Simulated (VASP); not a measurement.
# ScIn3 (P1) in VASP: notebook

ScIn3 is run at these levels: PBEsol; tasks: single point.

Everything below comes from runs of VASP 6.6.1. Logs are shortened: lines on timing, memory, paths and dates and some standing lists are left out, and cuts for length are marked.

## Step 1: The cell of the first run

The typed cell holds 4 atoms: a = 4.546 Å, b = 4.546 Å, c = 4.452 Å, α = 89.92°, β = 89.18°, γ = 90.05°.

## Step 2: Single point, PBEsol (atoms moved at random and the cell strained at random)

Input file INCAR:

```
PREC = Accurate
ENCUT = 520
EDIFF = 1E-6
ISMEAR = 0
SIGMA = 0.1
LREAL = False
LASPH = True
NELM = 80
ALGO = Fast
ISIF = 2
LWAVE = False
LCHARG = True
GGA = PS
LELF = True
LVHAR = True
NBANDS = 33
```

Input file KPOINTS:

```
regular mesh
0
Gamma
  6 6 6
```

Input file POSCAR:

```
ScIn3
1.0
    4.5463179684     -0.0021114007      0.0323075132
   -0.0021114007      4.5458785124      0.0032000848
    0.0323075132      0.0032000848      4.4517762868
Sc In
1 3
Direct
    0.0021472359     -0.0080305712     -0.0123052445
   -0.0154586327      0.4649842618      0.4749990734
    0.5009746505      0.0196734335      0.5174657775
    0.5098865394      0.4638449140     -0.0483957215
```

Potentials or basis: VASP PAW PBE potentials, release 64 (Sc_sv, In_d).

Run with:

```
$ cat potpaw_PBE.64/Sc_sv/POTCAR potpaw_PBE.64/In_d/POTCAR > POTCAR
$ mpirun -np 1 vasp_std > vasp.out
```

OUTCAR:

```text
PREC = Accurate
   ENCUT = 520
   EDIFF = 1E-6
   ISMEAR = 0
   LREAL = False
   LASPH = True
   NELM = 80
   ISIF = 2
   GGA = PS

 ion  position               nearest neighbor table
   1  0.002  0.992  0.988-   2 3.06   3 3.07   4 3.11   3 3.12   2 3.14   4 3.15   2 3.23   3 3.26
                             4 3.29   3 3.30   2 3.31   4 3.33
   2  0.985  0.465  0.475-   3 2.99   4 3.00   1 3.06   3 3.11   1 3.14   4 3.20   4 3.22   1 3.23
                             4 3.31   1 3.31   3 3.35   3 3.45
   3  0.501  0.020  0.517-   4 2.80   2 2.99   1 3.07   2 3.11   1 3.12   4 3.18   4 3.23   1 3.26
                             1 3.30   2 3.35   2 3.45   4 3.57
   4  0.510  0.464  0.952-   3 2.80   2 3.00   1 3.11   1 3.15   3 3.18   2 3.20   2 3.22   3 3.23
                             1 3.29   2 3.31   1 3.33   3 3.57

  LATTYP: Found a triclinic cell.
 ALAT       =     7.7890106461
 B/A-ratio  =     0.5836274125
 C/A-ratio  =     0.5715609939
 COS(alpha) =     0.0014193773
 COS(beta)  =     0.5640060469
 COS(gamma) =     0.5849779279

  Lattice vectors:

 A1 = (   4.5161218559,  -4.5511899979,  -4.4226688584)
 A2 = (   0.0021114007,  -4.5458785124,  -0.0032000848)
 A3 = (  -0.0323075132,  -0.0032000848,  -4.4517762868)

Analysis of symmetry for initial positions (statically):
=====================================================================
 Subroutine PRICEL returns:
 Original cell was already a primitive cell.

 Routine SETGRP: Setting up the symmetry group for a
 triclinic supercell.

 Subroutine GETGRP returns: Found  1 space group operations
 (whereof  1 operations were pure point group operations)
 out of a pool of  2 trial point group operations.

The static configuration has the point symmetry C_1 .

Analysis of symmetry for dynamics (positions and initial velocities):
=====================================================================
 Subroutine PRICEL returns:
 Original cell was already a primitive cell.

 Routine SETGRP: Setting up the symmetry group for a
 triclinic supercell.

 Subroutine GETGRP returns: Found  1 space group operations
 (whereof  1 operations were pure point group operations)
 out of a pool of  2 trial point group operations.

The dynamic configuration has the point symmetry C_1 .

 Subroutine INISYM returns: Found  1 space group operations
 (whereof  1 operations are pure point group operations),
 and found     1 'primitive' translations

----------------------------------------------------------------------------------------

                                     Primitive cell

  volume of cell :      92.0001

  direct lattice vectors                    reciprocal lattice vectors
     4.546317968 -0.002111401  0.032307513     0.219969611  0.000103292 -0.001596442
    -0.002111401  4.545878512  0.003200085     0.000103292  0.219979642 -0.000158878
     0.032307513  0.003200085  4.451776287    -0.001596442 -0.000158878  0.224641137

  length of vectors
     4.546433251  4.545880129  4.451894667     0.219975428  0.219979723  0.224646865

  position of ions in fractional coordinates (direct lattice)
     0.002147236  0.991969429  0.987694756
     0.984541367  0.464984262  0.474999073
     0.500974650  0.019673434  0.517465778
     0.509886539  0.463844914  0.951604278

  ion indices of the primitive-cell ions
   primitive index   ion index
                 1           1
                 2           2
                 3           3
                 4           4

----------------------------------------------------------------------------------------

 KPOINTS: regular mesh

Automatic generation of k-mesh.
 Grid dimensions read from file:
 generate k-points for:    6    6    6

 Generating k-lattice:

  Cartesian coordinates                     Fractional coordinates (reciprocal lattice)
     0.036661602  0.000017215 -0.000266074     0.166666667  0.000000000 -0.000000000
     0.000017215  0.036663274 -0.000026480     0.000000000  0.166666667 -0.000000000
    -0.000266074 -0.000026480  0.037440189     0.000000000 -0.000000000  0.166666667

  Length of vectors
     0.036662571  0.036663287  0.037441144

  Shift w.r.t. Gamma in fractional coordinates (k-lattice)
     0.000000000  0.000000000  0.000000000

 Subroutine IBZKPT returns following result:
 ===========================================

 Found    112 irreducible k-points:

 Following reciprocal coordinates:
            Coordinates               Weight
  0.000000  0.000000  0.000000      1.000000
  0.166667 -0.000000 -0.000000      2.000000
  0.333333 -0.000000  0.000000      2.000000
  0.500000 -0.000000  0.000000      1.000000
 -0.000000  0.166667  0.000000      2.000000
  0.166667  0.166667  0.000000      2.000000
[... 16 lines left out ...]
  0.333333 -0.000000  0.166667      2.000000
  0.500000  0.000000  0.166667      2.000000
 [... further k-points ...]
   k-points           NKPTS =    112   k-points in BZ     NKDIM =    112   number of bands    NBANDS=     33
   number of dos      NEDOS =    301   number of ions     NIONS =      4
   total plane-waves  NPLWV =  46656
   dimension x,y,z NGX =    36 NGY =   36 NGZ =   36
   dimension x,y,z NGXF=    72 NGYF=   72 NGZF=   72
   ions per type =               1   3
   NGX,Y,Z   is equivalent  to a cutoff of  13.16, 13.17, 13.44 a.u.
   NGXF,Y,Z  is equivalent  to a cutoff of  26.33, 26.33, 26.89 a.u.
 SYSTEM =  unknown system
   PREC   = accura    normal or accurate (medium, high low for compatibility)
   ISTART =      0    job   : 0-new  1-cont  2-samecut
   ICHARG =      2    charge: 1-file 2-atom 10-const
   ISPIN  =      1    spin polarized calculation?
   LNONCOLLINEAR =      F non collinear calculations
   LSORBIT =      F    spin-orbit coupling
   LASPH  =      T    aspherical Exc in radial PAW
   ENCUT  =  520.0 eV  38.22 Ry    6.18 a.u.   8.45  8.45  8.28*2*pi/ulx,y,z
   NELM   =     80;   NELMIN=  2; NELMDL= -5     # of ELM steps
   EDIFF  = 0.1E-05   stopping-criterion for ELM
   LREAL  =      F    real-space projection
   EDIFFG = 0.1E-04   stopping-criterion for IOM
   NSW    =      0    number of steps for IOM
   IBRION =     -1    ionic relax: 0-MD 1-quasi-New 2-CG
   NFREE  =      0    steps in history (QN), initial steepest desc. (CG)
   ISIF   =      2    stress and relaxation
   ISYM   =      2    0-nonsym 1-usesym 2-fastsym
   POTIM  = 0.5000    time-step for ionic-motion
   TEBEG  =    0.0;   TEEND  =   0.0 temperature during run
   PSTRESS=    0.0 pullay stress
   NELECT =      50.0000    total number of electrons
   NUPDOWN=      -1.0000    fix difference up-down
   EMIN   =  10.00;   EMAX   =-10.00  energy-range for DOS
   EFERMI =   0.00;   METHOD = LEGACY
   ISMEAR =     0;   SIGMA  =   0.10  broadening in eV -4-tet -1-fermi 0-gaus
   EFERMI_NEDOS =   21; number of points for ismear=-14 and -15
   IALGO  =     68    algorithm
   IMIX   =      4    mixing-type and parameters
     AMIX     =   0.40;   BMIX     =  1.00
     AMIX_MAG =   1.60;   BMIX_MAG =  1.00
  volume/ion in A,a.u.               =      23.00       155.21
  Fermi-wavevector in a.u.,A,eV,Ry     =   1.335987  2.524648 24.284495  1.784860
  Thomas-Fermi vector in A             =   2.464648
   LORBIT       =      0    0 simple, 1 ext, 2 COOP (PROOUT), +10 PAW based schemes
   GGA     = PS    functional components
   LHFCALC =     F    Hartree Fock is set to
   AEXX    =    0.0000 exact exchange contribution
   IVDW    =     0    specifies the selected vdW correction
   LEPSILON=     F    determine dielectric tensor
   LRPA    =     F    only Hartree local field effects (RPA)
 non-spin polarized calculation
 RMM-DIIS sequential band-by-band and
 Gauss-broadening in eV      SIGMA  =   0.10
  energy-cutoff  :      520.00
  volume of cell :       92.00
 maximum number of plane-waves:      2496
 NGX is ok and might be reduce to    36
   NGX = 17   NGY = 17   NGZ = 17

 number of electron      49.9999997 magnetization

 Free energy of the ion-electron system (eV)
  ---------------------------------------------------
  ext. energy  EPLUGINS =         0.00000000
  ---------------------------------------------------
  free energy    TOTEN  =       -16.72265546 eV

  energy without entropy =      -16.71525026  energy(sigma->0) =      -16.71895286

 E-fermi :   7.7895     XC(G=0): -10.8261

 val. band max:        7.7644750949   @ k =   0.1667  -0.1667   0.1667
 cond. band min:       7.8062345027   @ k =   0.3333  -0.0000   0.3333
 fundamental gap:      0.0417594078
 Fermi energy:         7.7894591695

 k-point     1 :       0.0000    0.0000    0.0000
  band No.  band energies     occupation
      1     -41.9913      2.00000
      2     -20.7347      2.00000
      3     -20.7239      2.00000
      4     -20.7142      2.00000
      5      -7.2809      2.00000
      6      -7.2189      2.00000
[... 25 lines left out ...]
     32      12.1224      0.00000
     33      12.4267      0.00000

 k-point     2 :       0.1667   -0.0000   -0.0000
  band No.  band energies     occupation
      1     -41.9913      2.00000
      2     -20.7363      2.00000
      3     -20.7241      2.00000
      4     -20.7147      2.00000
      5      -7.2712      2.00000
      6      -7.1934      2.00000
[... 25 lines left out ...]
     32      12.0635      0.00000
     33      12.2453      0.00000

 k-point     3 :       0.3333   -0.0000    0.0000
  band No.  band energies     occupation
      1     -41.9912      2.00000
      2     -20.7398      2.00000
      3     -20.7245      2.00000
      4     -20.7154      2.00000
      5      -7.2550      2.00000
      6      -7.1257      2.00000
[... 25 lines left out ...]
     32      11.3893      0.00000
     33      11.5813      0.00000

 k-point     4 :       0.5000   -0.0000    0.0000
  band No.  band energies     occupation
      1     -41.9911      2.00000
      2     -20.7416      2.00000
      3     -20.7246      2.00000
      4     -20.7157      2.00000
      5      -7.2475      2.00000
      6      -7.0835      2.00000
[... 25 lines left out ...]
     32      10.8375      0.00000
     33      10.9537      0.00000

 k-point     5 :      -0.0000    0.1667    0.0000
  band No.  band energies     occupation
      1     -41.9913      2.00000
      2     -20.7351      2.00000
      3     -20.7258      2.00000
      4     -20.7143      2.00000
      5      -7.2572      2.00000
      6      -7.2031      2.00000
[... 604 lines left out ...]
 k-point    22 :       0.1667   -0.0000    0.1667
  band No.  band energies     occupation
      1     -41.9912      2.00000
      2     -20.7369      2.00000
      3     -20.7242      2.00000
      4     -20.7164      2.00000
      5      -7.2490      2.00000
      6      -7.1781      2.00000
[... 25 lines left out ...]
     32      11.8927      0.00000
     33      12.3482      0.00000

 k-point    23 :       0.3333   -0.0000    0.1667
  band No.  band energies     occupation
      1     -41.9911      2.00000
      2     -20.7401      2.00000
      3     -20.7245      2.00000
      4     -20.7171      2.00000
      5      -7.2317      2.00000
      6      -7.1254      2.00000
[... 25 lines left out ...]
     32      11.5253      0.00000
     33      12.6322      0.00000

 k-point    24 :       0.5000    0.0000    0.1667
  band No.  band energies     occupation
      1     -41.9910      2.00000
      2     -20.7415      2.00000
      3     -20.7246      2.00000
      4     -20.7176      2.00000
      5      -7.2215      2.00000
      6      -7.0694      2.00000
[... 25 lines left out ...]
     32      11.6802      0.00000
     33      12.1481      0.00000

 [... further k-points ...]

------------------------ aborting loop because EDIFF is reached ----------------------------------------

  FORCE on cell =-STRESS in cart. coord.  units (eV):
  Direction    XX          YY          ZZ          XY          YZ          ZX
  --------------------------------------------------------------------------------------
  -------------------------------------------------------------------------------------
  Total       -0.8865540     -0.4586723      0.1590153      0.2443659      0.9556528     -0.4061628
  in kB      -15.4392979     -7.9877572      2.7692442      4.2556202     16.6426488     -7.0733064
  external PRESSURE =      -6.8859370 kB  Pullay stress =       0.0000000 kB

 VOLUME and BASIS-vectors are now :
 -----------------------------------------------------------------------------
  energy-cutoff  :      520.00
  volume of cell :       92.00
      direct lattice vectors                 reciprocal lattice vectors
     4.546317968 -0.002111401  0.032307513     0.219969611  0.000103292 -0.001596442
    -0.002111401  4.545878512  0.003200085     0.000103292  0.219979642 -0.000158878
     0.032307513  0.003200085  4.451776287    -0.001596442 -0.000158878  0.224641137

 POSITION                                       TOTAL-FORCE (eV/Angst)
 -----------------------------------------------------------------------------------
      0.03958      4.51253      4.40024         0.053465     -0.544678      0.178850
      4.49040      2.11320      2.14789         0.444425      0.753213     -0.255366
      2.29427      0.09003      2.31989        -0.197170     -1.208710     -0.953911
      2.34787      2.11055      4.25429        -0.300720      1.000175      1.030426
 -----------------------------------------------------------------------------------
    total drift:                               -0.000273     -0.000639     -0.000434

  FREE ENERGIE OF THE ION-ELECTRON SYSTEM (eV)
  ---------------------------------------------------
  free  energy   TOTEN  =       -16.7226554603 eV

  energy  without entropy=      -16.7152502604  energy(sigma->0) =      -16.71895286
```

Run time: 11 min. Hardware: 1 thread of Oxide Virtual Turin-like, shared host; peak memory 0.38 GiB.

What came out:

```yaml
Free_energy: -16.7227 eV
Pressure: -0.7 GPa
Largest_force: 1.552 eV/Å
Band_gap_on_the_k_mesh: zero (bands 25 and 26 overlap by 3.00 eV)
```

Forces in eV/Å, atoms in the order of the input:
```
Sc   0.053 -0.545  0.179
In   0.444  0.753 -0.255
In  -0.197 -1.209 -0.954
In  -0.301  1.000  1.030
```

Stress tensor (GPa, compression positive):
```
-1.54  0.43 -0.71
 0.43 -0.80  1.66
-0.71  1.66  0.28
```

Caveat: the cell differs from its parent crystal (atoms moved at random and the cell strained at random); the PAW data sets were made with another functional, which shifts forces and pressure a little; spin-orbit coupling is left out, which moves the levels of the heavy elements.

## Step 3: Single point, PBEsol

Input file INCAR:

```
SYSTEM = ScIn3
PREC = Accurate ; ENCUT = 520
EDIFF = 1E-6 ; ISMEAR = 0
SIGMA = 0.1 ; LREAL = .False.
LASPH = .True. ; NELM = 80
ALGO = Fast ; ISIF = 2
LWAVE = .False. ; LCHARG = .True.
GGA = PS ; LELF = .True.
LVHAR = .True. ; NBANDS = 33
```

Input file KPOINTS:

```
Automatic mesh
0
Gamma
  6 6 6
  0 0 0
```

POSCAR is that of step 2.

Potentials or basis: VASP PAW PBE potentials, release 64 (Sc_sv, In_d).

Run with:

```
$ cat potpaw_PBE.64/Sc_sv/POTCAR potpaw_PBE.64/In_d/POTCAR > POTCAR
$ mpirun -np 1 vasp_std > vasp.out
```

Wall time 12 min (1 thread of Oxide Virtual Turin-like, shared host); peak memory 0.38 GiB.

The run converged. Its results:

* Free energy: -16.7227 eV
* Pressure: -0.7 GPa
* Largest force: 1.552 eV/Å
* Band gap on the k mesh: zero (bands 25 and 26 overlap by 3.00 eV)

Forces in eV/Å, atoms in the order of the input:
```
Sc   0.053 -0.545  0.179
In   0.444  0.753 -0.255
In  -0.197 -1.209 -0.954
In  -0.301  1.000  1.030
```

Stress tensor (GPa, compression positive):
```
-1.54  0.43 -0.71
 0.43 -0.80  1.66
-0.71  1.66  0.28
```

Levels at points of the mesh, in eV from the Fermi level:
```csv
k point,band 23,band 24,band 25,band 26,band 27,band 28
"(0.00, 0.00, 0.00)",-2.05,-1.89,-1.64,1.27,1.29,1.31
"(0.50, 0.00, 0.00)",-1.25,-1.06,-0.87,0.97,1.11,1.23
"(0.00, 0.50, 0.00)",-1.48,-1.19,-0.69,0.95,1.15,1.42
"(0.50, 0.50, 0.00)",-3.88,-0.38,-0.30,1.02,1.39,1.49
"(0.00, 0.00, 0.50)",-1.39,-1.25,-0.91,0.96,1.17,1.31
"(0.50, 0.00, 0.50)",-3.94,-0.46,-0.35,0.77,1.44,1.59
"(0.00, 0.50, 0.50)",-3.81,-0.53,-0.35,0.87,1.45,1.61
"(0.50, 0.50, 0.50)",-3.73,-2.91,-2.76,-2.68,1.20,1.73
```

Caveat: the PAW data sets were made with another functional, which shifts forces and pressure a little; spin-orbit coupling is left out, which moves the levels of the heavy elements.

The gap in the log of VASP goes by the Fermi energy; the results here count the filled bands.